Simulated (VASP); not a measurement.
# LiMg2 (R32) in VASP: single point with PBEsol

Aim: the single point of LiMg2 with PBEsol.

All numbers are computed with VASP 6.6.1; they aren't measurements. Logs are shortened: lines on timing, memory, paths and dates and some standing lists are left out, and cuts for length are marked.

### 1 The cell of the first run

It takes space group R32 (No. 155, trigonal). Conventional cell: a = 5.422 Å, b = 5.422 Å, c = 15.151 Å, α = 90.00°, β = 90.00°, γ = 120.00°. Li (site symmetry 3) has 9 Mg at 3.09 to 3.13 Å and 3 Li at 3.13 Å within 4.1 Å. Mg (site symmetry 2) has 4 Li at 3.09 to 3.12 Å and 8 Mg at 3.10 to 3.14 Å within 4.1 Å. Mg (site symmetry 32) has 6 Mg at 3.11 Å and 6 Li at 3.13 Å within 4.1 Å.

### 2 Single point, PBEsol

File INCAR:

```
  PREC = Accurate
  ENCUT = 520
  EDIFF = 1E-6
  ISMEAR = 1
  SIGMA = 0.05
  LREAL = F
  LASPH = T
  NELM = 100
  ALGO = Normal
  ISIF = 2
  LWAVE = F
  LCHARG = T
  GGA = PS
  LELF = T
  LVHAR = T
  NBANDS = 16
```

File KPOINTS:

```
regular mesh
0
Gamma
  5 5 5
```

File POSCAR:

```
LiMg2
1.0
    2.7110960000      1.5652520000      5.0504490000
   -2.7110960000      1.5652520000      5.0504490000
    0.0000000000     -3.1305040000      5.0504490000
Li Mg
2 4
Direct
    0.8337670000      0.8337670000      0.8337670000
    0.1662330000      0.1662330000      0.1662330000
    0.3304150000      0.0000000000      0.6695850000
    0.0000000000      0.6695850000      0.3304150000
    0.5000000000      0.5000000000      0.5000000000
    0.6695850000      0.3304150000      0.0000000000
```

Potentials or basis: VASP PAW PBE potentials, release 64 (Li_sv, Mg).

Run with:

```
$ cat potpaw_PBE.64/Li_sv/POTCAR potpaw_PBE.64/Mg/POTCAR > POTCAR
$ mpirun -np 1 vasp_std > vasp.out
```

OUTCAR:

```text
PREC = Accurate
   ENCUT = 520
   EDIFF = 1E-6
   ISMEAR = 1
   LREAL = F
   LASPH = T
   NELM = 100
   ISIF = 2
   GGA = PS

 ion  position               nearest neighbor table
   1  0.834  0.834  0.834-   3 3.09   4 3.09   6 3.09   4 3.12   6 3.12   3 3.12   5 3.13   5 3.13
                             5 3.13
   2  0.166  0.166  0.166-   4 3.09   3 3.09   6 3.09   3 3.12   6 3.12   4 3.12   5 3.13   5 3.13
                             5 3.13
   3  0.330  0.000  0.670-   1 3.09   2 3.09   4 3.10   6 3.10   5 3.11   5 3.11   2 3.12   1 3.12
                             6 3.14   4 3.14   4 3.14   6 3.14
   4  0.000  0.670  0.330-   2 3.09   1 3.09   3 3.10   6 3.10   5 3.11   5 3.11   1 3.12   2 3.12
                             6 3.14   3 3.14   3 3.14   6 3.14
   5  0.500  0.500  0.500-   4 3.11   3 3.11   6 3.11   6 3.11   3 3.11   4 3.11   1 3.13   2 3.13
                             1 3.13   2 3.13   1 3.13   2 3.13
   6  0.670  0.330  0.000-   1 3.09   2 3.09   3 3.10   4 3.10   5 3.11   5 3.11   1 3.12   2 3.12
                             4 3.14   3 3.14   3 3.14   4 3.14

  LATTYP: Found a trigonal (rhomboedric) cell.
 ALAT       =     5.9419769813
 COS(alpha) =     0.5836506816

  Lattice vectors:

 A1 = (   2.7110960000,   1.5652520000,   5.0504490000)
 A2 = (  -2.7110960000,   1.5652520000,   5.0504490000)
 A3 = (   0.0000000000,  -3.1305040000,   5.0504490000)

Analysis of symmetry for initial positions (statically):
=====================================================================
 Subroutine PRICEL returns:
 Original cell was already a primitive cell.

 Routine SETGRP: Setting up the symmetry group for a
 trigonal (rhombohedral) supercell.

 Subroutine GETGRP returns: Found  6 space group operations
 (whereof  6 operations were pure point group operations)
 out of a pool of 12 trial point group operations.

The static configuration has the point symmetry D_3 .

Analysis of symmetry for dynamics (positions and initial velocities):
=====================================================================
 Subroutine PRICEL returns:
 Original cell was already a primitive cell.

 Routine SETGRP: Setting up the symmetry group for a
 trigonal (rhombohedral) supercell.

 Subroutine GETGRP returns: Found  6 space group operations
 (whereof  6 operations were pure point group operations)
 out of a pool of 12 trial point group operations.

The dynamic configuration has the point symmetry D_3 .

 Subroutine INISYM returns: Found  6 space group operations
 (whereof  6 operations are pure point group operations),
 and found     1 'primitive' translations

----------------------------------------------------------------------------------------

                                     Primitive cell

  volume of cell :     128.5909

  direct lattice vectors                    reciprocal lattice vectors
     2.711096000  1.565252000  5.050449000     0.184427257  0.106479127  0.066000732
    -2.711096000  1.565252000  5.050449000    -0.184427257  0.106479127  0.066000732
     0.000000000 -3.130504000  5.050449000     0.000000000 -0.212958254  0.066000732

  length of vectors
     5.941976981  5.941976981  5.941976977     0.222951372  0.222951372  0.222951373

  position of ions in fractional coordinates (direct lattice)
     0.833767000  0.833767000  0.833767000
     0.166233000  0.166233000  0.166233000
     0.330415000  0.000000000  0.669585000
     0.000000000  0.669585000  0.330415000
     0.500000000  0.500000000  0.500000000
     0.669585000  0.330415000  0.000000000

  ion indices of the primitive-cell ions
   primitive index   ion index
                 1           1
                 2           2
                 3           3
                 4           4
                 5           5
                 6           6

----------------------------------------------------------------------------------------

 KPOINTS: regular mesh

Automatic generation of k-mesh.
 Grid dimensions read from file:
 generate k-points for:    5    5    5

 Generating k-lattice:

  Cartesian coordinates                     Fractional coordinates (reciprocal lattice)
     0.036885451  0.021295825  0.013200146     0.200000000  0.000000000  0.000000000
    -0.036885451  0.021295825  0.013200146     0.000000000  0.200000000  0.000000000
     0.000000000 -0.042591651  0.013200146     0.000000000  0.000000000  0.200000000

  Length of vectors
     0.044590274  0.044590274  0.044590275

  Shift w.r.t. Gamma in fractional coordinates (k-lattice)
     0.000000000  0.000000000  0.000000000

 Subroutine IBZKPT returns following result:
 ===========================================

 Found     19 irreducible k-points:

 Following reciprocal coordinates:
            Coordinates               Weight
  0.000000  0.000000  0.000000      1.000000
  0.200000 -0.000000  0.000000      6.000000
  0.400000  0.000000  0.000000      6.000000
  0.200000  0.200000  0.000000      6.000000
  0.400000  0.200000  0.000000     12.000000
 -0.400000  0.200000  0.000000     12.000000
[... 11 lines left out ...]
  0.400000  0.400000  0.400000      2.000000
 -0.400000  0.400000  0.400000      6.000000
   k-points           NKPTS =     19   k-points in BZ     NKDIM =     19   number of bands    NBANDS=     16
   number of dos      NEDOS =    301   number of ions     NIONS =      6
   total plane-waves  NPLWV = 110592
   dimension x,y,z NGX =    48 NGY =   48 NGZ =   48
   dimension x,y,z NGXF=    96 NGYF=   96 NGZF=   96
   ions per type =               2   4
   NGX,Y,Z   is equivalent  to a cutoff of  13.43, 13.43, 13.43 a.u.
   NGXF,Y,Z  is equivalent  to a cutoff of  26.86, 26.86, 26.86 a.u.
 SYSTEM =  unknown system
   PREC   = accura    normal or accurate (medium, high low for compatibility)
   ISTART =      0    job   : 0-new  1-cont  2-samecut
   ICHARG =      2    charge: 1-file 2-atom 10-const
   ISPIN  =      1    spin polarized calculation?
   LNONCOLLINEAR =      F non collinear calculations
   LSORBIT =      F    spin-orbit coupling
   LASPH  =      T    aspherical Exc in radial PAW
   ENCUT  =  520.0 eV  38.22 Ry    6.18 a.u.  11.05 11.05 11.05*2*pi/ulx,y,z
   NELM   =    100;   NELMIN=  2; NELMDL= -5     # of ELM steps
   EDIFF  = 0.1E-05   stopping-criterion for ELM
   LREAL  =      F    real-space projection
   EDIFFG = 0.1E-04   stopping-criterion for IOM
   NSW    =      0    number of steps for IOM
   IBRION =     -1    ionic relax: 0-MD 1-quasi-New 2-CG
   NFREE  =      0    steps in history (QN), initial steepest desc. (CG)
   ISIF   =      2    stress and relaxation
   ISYM   =      2    0-nonsym 1-usesym 2-fastsym
   POTIM  = 0.5000    time-step for ionic-motion
   TEBEG  =    0.0;   TEEND  =   0.0 temperature during run
   PSTRESS=    0.0 pullay stress
   NELECT =      14.0000    total number of electrons
   NUPDOWN=      -1.0000    fix difference up-down
   EMIN   =  10.00;   EMAX   =-10.00  energy-range for DOS
   EFERMI =   0.00;   METHOD = LEGACY
   ISMEAR =     1;   SIGMA  =   0.05  broadening in eV -4-tet -1-fermi 0-gaus
   EFERMI_NEDOS =   21; number of points for ismear=-14 and -15
   IALGO  =     38    algorithm
   IMIX   =      4    mixing-type and parameters
     AMIX     =   0.40;   BMIX     =  1.00
     AMIX_MAG =   1.60;   BMIX_MAG =  1.00
  volume/ion in A,a.u.               =      21.43       144.63
  Fermi-wavevector in a.u.,A,eV,Ry     =   0.781713  1.477224  8.314185  0.611075
  Thomas-Fermi vector in A             =   1.885287
   LORBIT       =      0    0 simple, 1 ext, 2 COOP (PROOUT), +10 PAW based schemes
   GGA     = PS    functional components
   LHFCALC =     F    Hartree Fock is set to
   AEXX    =    0.0000 exact exchange contribution
   IVDW    =     0    specifies the selected vdW correction
   LEPSILON=     F    determine dielectric tensor
   LRPA    =     F    only Hartree local field effects (RPA)
 non-spin polarized calculation
 Methfessel and Paxton  Order N= 1 SIGMA  =   0.05
  energy-cutoff  :      520.00
  volume of cell :      128.59
 maximum number of plane-waves:      3480
 NGX is ok and might be reduce to    48
   NGX = 23   NGY = 23   NGZ = 23

 number of electron      14.0000007 magnetization

 Free energy of the ion-electron system (eV)
  ---------------------------------------------------
  ext. energy  EPLUGINS =         0.00000000
  ---------------------------------------------------
  free energy    TOTEN  =       -11.00631276 eV

  energy without entropy =      -11.00681609  energy(sigma->0) =      -11.00648054

 E-fermi :   1.9919     XC(G=0):  -8.1750

 val. band max:        1.9874688265   @ k =   0.4000   0.4000   0.4000
 cond. band min:       2.0118089199   @ k =   0.2000  -0.0000   0.0000
 fundamental gap:      0.0243400934
 Fermi energy:         1.9918749795

 k-point     1 :       0.0000    0.0000    0.0000
  band No.  band energies     occupation
      1     -43.6358      2.00000
      2     -43.6284      2.00000
      3      -4.1518      2.00000
      4       0.9087      2.00000
      5       1.9552      1.94163
      6       2.5501     -0.00000
[... 8 lines left out ...]
     15       5.0783      0.00000
     16       5.5777      0.00000

 k-point     2 :       0.2000   -0.0000    0.0000
  band No.  band energies     occupation
      1     -43.6353      2.00000
      2     -43.6290      2.00000
      3      -3.8745      2.00000
      4       0.2481      2.00000
      5       0.9209      2.00000
      6       1.6635      2.00000
[... 8 lines left out ...]
     15       6.6683      0.00000
     16       7.1048      0.00000

 k-point     3 :       0.4000    0.0000    0.0000
  band No.  band energies     occupation
      1     -43.6338      2.00000
      2     -43.6305      2.00000
      3      -3.0649      2.00000
      4      -1.5903      2.00000
      5       1.0491      2.00000
      6       1.2522      2.00000
[... 8 lines left out ...]
     15       8.2304      0.00000
     16       8.8328      0.00000

 k-point     4 :       0.2000    0.2000    0.0000
  band No.  band energies     occupation
      1     -43.6353      2.00000
      2     -43.6290      2.00000
      3      -3.8095      2.00000
      4       0.2502      2.00000
      5       0.8398      2.00000
      6       1.2577      2.00000
[... 8 lines left out ...]
     15       5.7636      0.00000
     16       6.7545      0.00000

 k-point     5 :       0.4000    0.2000    0.0000
  band No.  band energies     occupation
      1     -43.6342      2.00000
      2     -43.6302      2.00000
      3      -3.1976      2.00000
      4      -0.7750      2.00000
      5       0.0545      2.00000
      6       0.3535      2.00000
[... 8 lines left out ...]
     15       7.9066      0.00000
     16       7.9689      0.00000

 k-point     6 :      -0.4000    0.2000    0.0000
  band No.  band energies     occupation
      1     -43.6330      2.00000
      2     -43.6314      2.00000
      3      -2.4666      2.00000
      4      -1.8656      2.00000
      5      -0.3334      2.00000
      6       0.7161      2.00000
[... 8 lines left out ...]
     15       8.2581      0.00000
     16       9.0194      0.00000
[... 172 lines left out ...]
 k-point    16 :      -0.2000    0.4000    0.2000
  band No.  band energies     occupation
      1     -43.6330      2.00000
      2     -43.6314      2.00000
      3      -2.3362      2.00000
      4      -1.4696      2.00000
      5      -0.9124      2.00000
      6      -0.1389      2.00000
[... 8 lines left out ...]
     15       7.3648      0.00000
     16       8.8653      0.00000

 k-point    17 :      -0.4000   -0.4000    0.2000
  band No.  band energies     occupation
      1     -43.6338      2.00000
      2     -43.6305      2.00000
      3      -2.2795      2.00000
      4      -1.8052      2.00000
      5      -0.8710      2.00000
      6       0.6299      2.00000
[... 8 lines left out ...]
     15       7.8265      0.00000
     16       8.2571      0.00000

 k-point    18 :       0.4000    0.4000    0.4000
  band No.  band energies     occupation
      1     -43.6360      2.00000
      2     -43.6284      2.00000
      3      -3.4763      2.00000
      4      -1.7798      2.00000
      5       1.9875      1.14851
      6       2.2260     -0.00000
[... 8 lines left out ...]
     15       6.7766      0.00000
     16       6.8036      0.00000

 k-point    19 :      -0.4000    0.4000    0.4000
  band No.  band energies     occupation
      1     -43.6353      2.00000
      2     -43.6291      2.00000
      3      -3.0809      2.00000
      4      -1.8057      2.00000
      5       0.1137      2.00000
      6       1.2610      2.00000
[... 8 lines left out ...]
     15       7.7762      0.00000
     16       7.9857      0.00000

------------------------ aborting loop because EDIFF is reached ----------------------------------------

  FORCE on cell =-STRESS in cart. coord.  units (eV):
  Direction    XX          YY          ZZ          XY          YZ          ZX
  --------------------------------------------------------------------------------------
  -------------------------------------------------------------------------------------
  Total       -0.3039793     -0.3039793      0.2152008     -0.0000000      0.0000000      0.0000000
  in kB       -3.7874268     -3.7874267      2.6812911     -0.0000000      0.0000000      0.0000000
  external PRESSURE =      -1.6311874 kB  Pullay stress =       0.0000000 kB

 VOLUME and BASIS-vectors are now :
 -----------------------------------------------------------------------------
  energy-cutoff  :      520.00
  volume of cell :      128.59
      direct lattice vectors                 reciprocal lattice vectors
     2.711096000  1.565252000  5.050449000     0.184427257  0.106479127  0.066000732
    -2.711096000  1.565252000  5.050449000    -0.184427257  0.106479127  0.066000732
     0.000000000 -3.130504000  5.050449000     0.000000000 -0.212958254  0.066000732

 POSITION                                       TOTAL-FORCE (eV/Angst)
 -----------------------------------------------------------------------------------
      0.00000      0.00000     12.63269         0.000000      0.000000     -0.021033
      0.00000      0.00000      2.51865         0.000000     -0.000000      0.021033
      0.89579     -1.57896      5.05045         0.000234      0.000406     -0.000000
     -1.81531      0.01370      5.05045         0.000234     -0.000406     -0.000000
      0.00000      0.00000      7.57567         0.000000      0.000000     -0.000000
      0.91952      1.56525      5.05045        -0.000469      0.000000      0.000000
 -----------------------------------------------------------------------------------
    total drift:                               -0.000000     -0.000000      0.000000

  FREE ENERGIE OF THE ION-ELECTRON SYSTEM (eV)
  ---------------------------------------------------
  free  energy   TOTEN  =       -11.0063127596 eV

  energy  without entropy=      -11.0068160928  energy(sigma->0) =      -11.00648054
```

Wall time 34 s (1 thread of Intel Xeon Platinum 8488C (Sapphire Rapids), shared host); peak memory 0.32 GiB.

Results:

| Property | Result |
| --- | --- |
| Free energy | -11.0063 eV |
| Largest force | 0.021 eV/Å |
| Band gap on the k mesh | zero (bands 7 and 8 overlap by 1.41 eV) |

Forces on the atoms (eV/Å):
```
Li   0.000  0.000 -0.021
Li   0.000  0.000  0.021
Mg   0.000  0.000  0.000
Mg   0.000  0.000  0.000
Mg   0.000  0.000  0.000
Mg   0.000  0.000  0.000
```

Levels at points of the mesh, in eV from the Fermi level:
```csv
k point,band 3,band 4,band 5,band 6,band 7,band 8,band 9,band 10,band 11,band 12
"(0.00, 0.00, 0.00)",-6.14,-1.08,-0.04,0.56,0.56,0.58,0.65,0.84,0.84,2.51
```

Caveat: the cutoff is under 1.25 times the usual one of these potentials, so pressure, stress and relaxed cells hold a basis-set (Pulay) error; the PAW data sets were made with another functional, which shifts forces and pressure a little.
